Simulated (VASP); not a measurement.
Here is a VASP 6.6.1 calculation.

INCAR

```
PREC = Accurate
ENCUT = 700
EDIFF = 1E-7
ISMEAR = 0
SIGMA = 0.1
LREAL = F
LASPH = T
NELM = 60
ALGO = Normal
ISIF = 3
LWAVE = F
LCHARG = F
GGA = PS
IBRION = 2
NSW = 80
EDIFFG = -0.002
```

The input KPOINTS:

```
regular mesh
0
Gamma
  12 12 12
```

The input POSCAR:

```
SnAs                                    
1.0
    0.0000000000      2.8576879727      2.8576879727
    2.8576879727      0.0000000000      2.8576879727
    2.8576879727      2.8576879727     -0.0000000000
  Sn              As            
     1     1
Direct
     0.0000000000000000    0.0000000000000000    0.0000000000000000
     0.5000000000000000    0.5000000000000000    0.5000000000000000
```

Potentials or basis: VASP PAW PBE potentials, release 64 (Sn_d, As).

Run with:

```bash
$ cat potpaw_PBE.64/Sn_d/POTCAR potpaw_PBE.64/As/POTCAR > POTCAR
$ mpirun -np 1 vasp_std > vasp.out
```

Problem. Predict the band gap on the k mesh.

Solution. None (metal or under the smearing width).

Final structure:
```
Sn As
1.0
     0.00000    2.85769    2.85769
     2.85769    0.00000    2.85769
     2.85769    2.85769    0.00000
Sn As
1 1
Direct
  0.00000 0.00000 0.00000
  0.50000 0.50000 0.50000
```

Caveat: the relaxation stopped at its first step, so nothing moved.

Time and hardware: the PBEsol cell relaxation behind this (2 atoms in its input) took 25 s of wall time on one MPI rank of Intel Xeon 6975P-C (Granite Rapids). The host was shared with other jobs, which can slow a run.
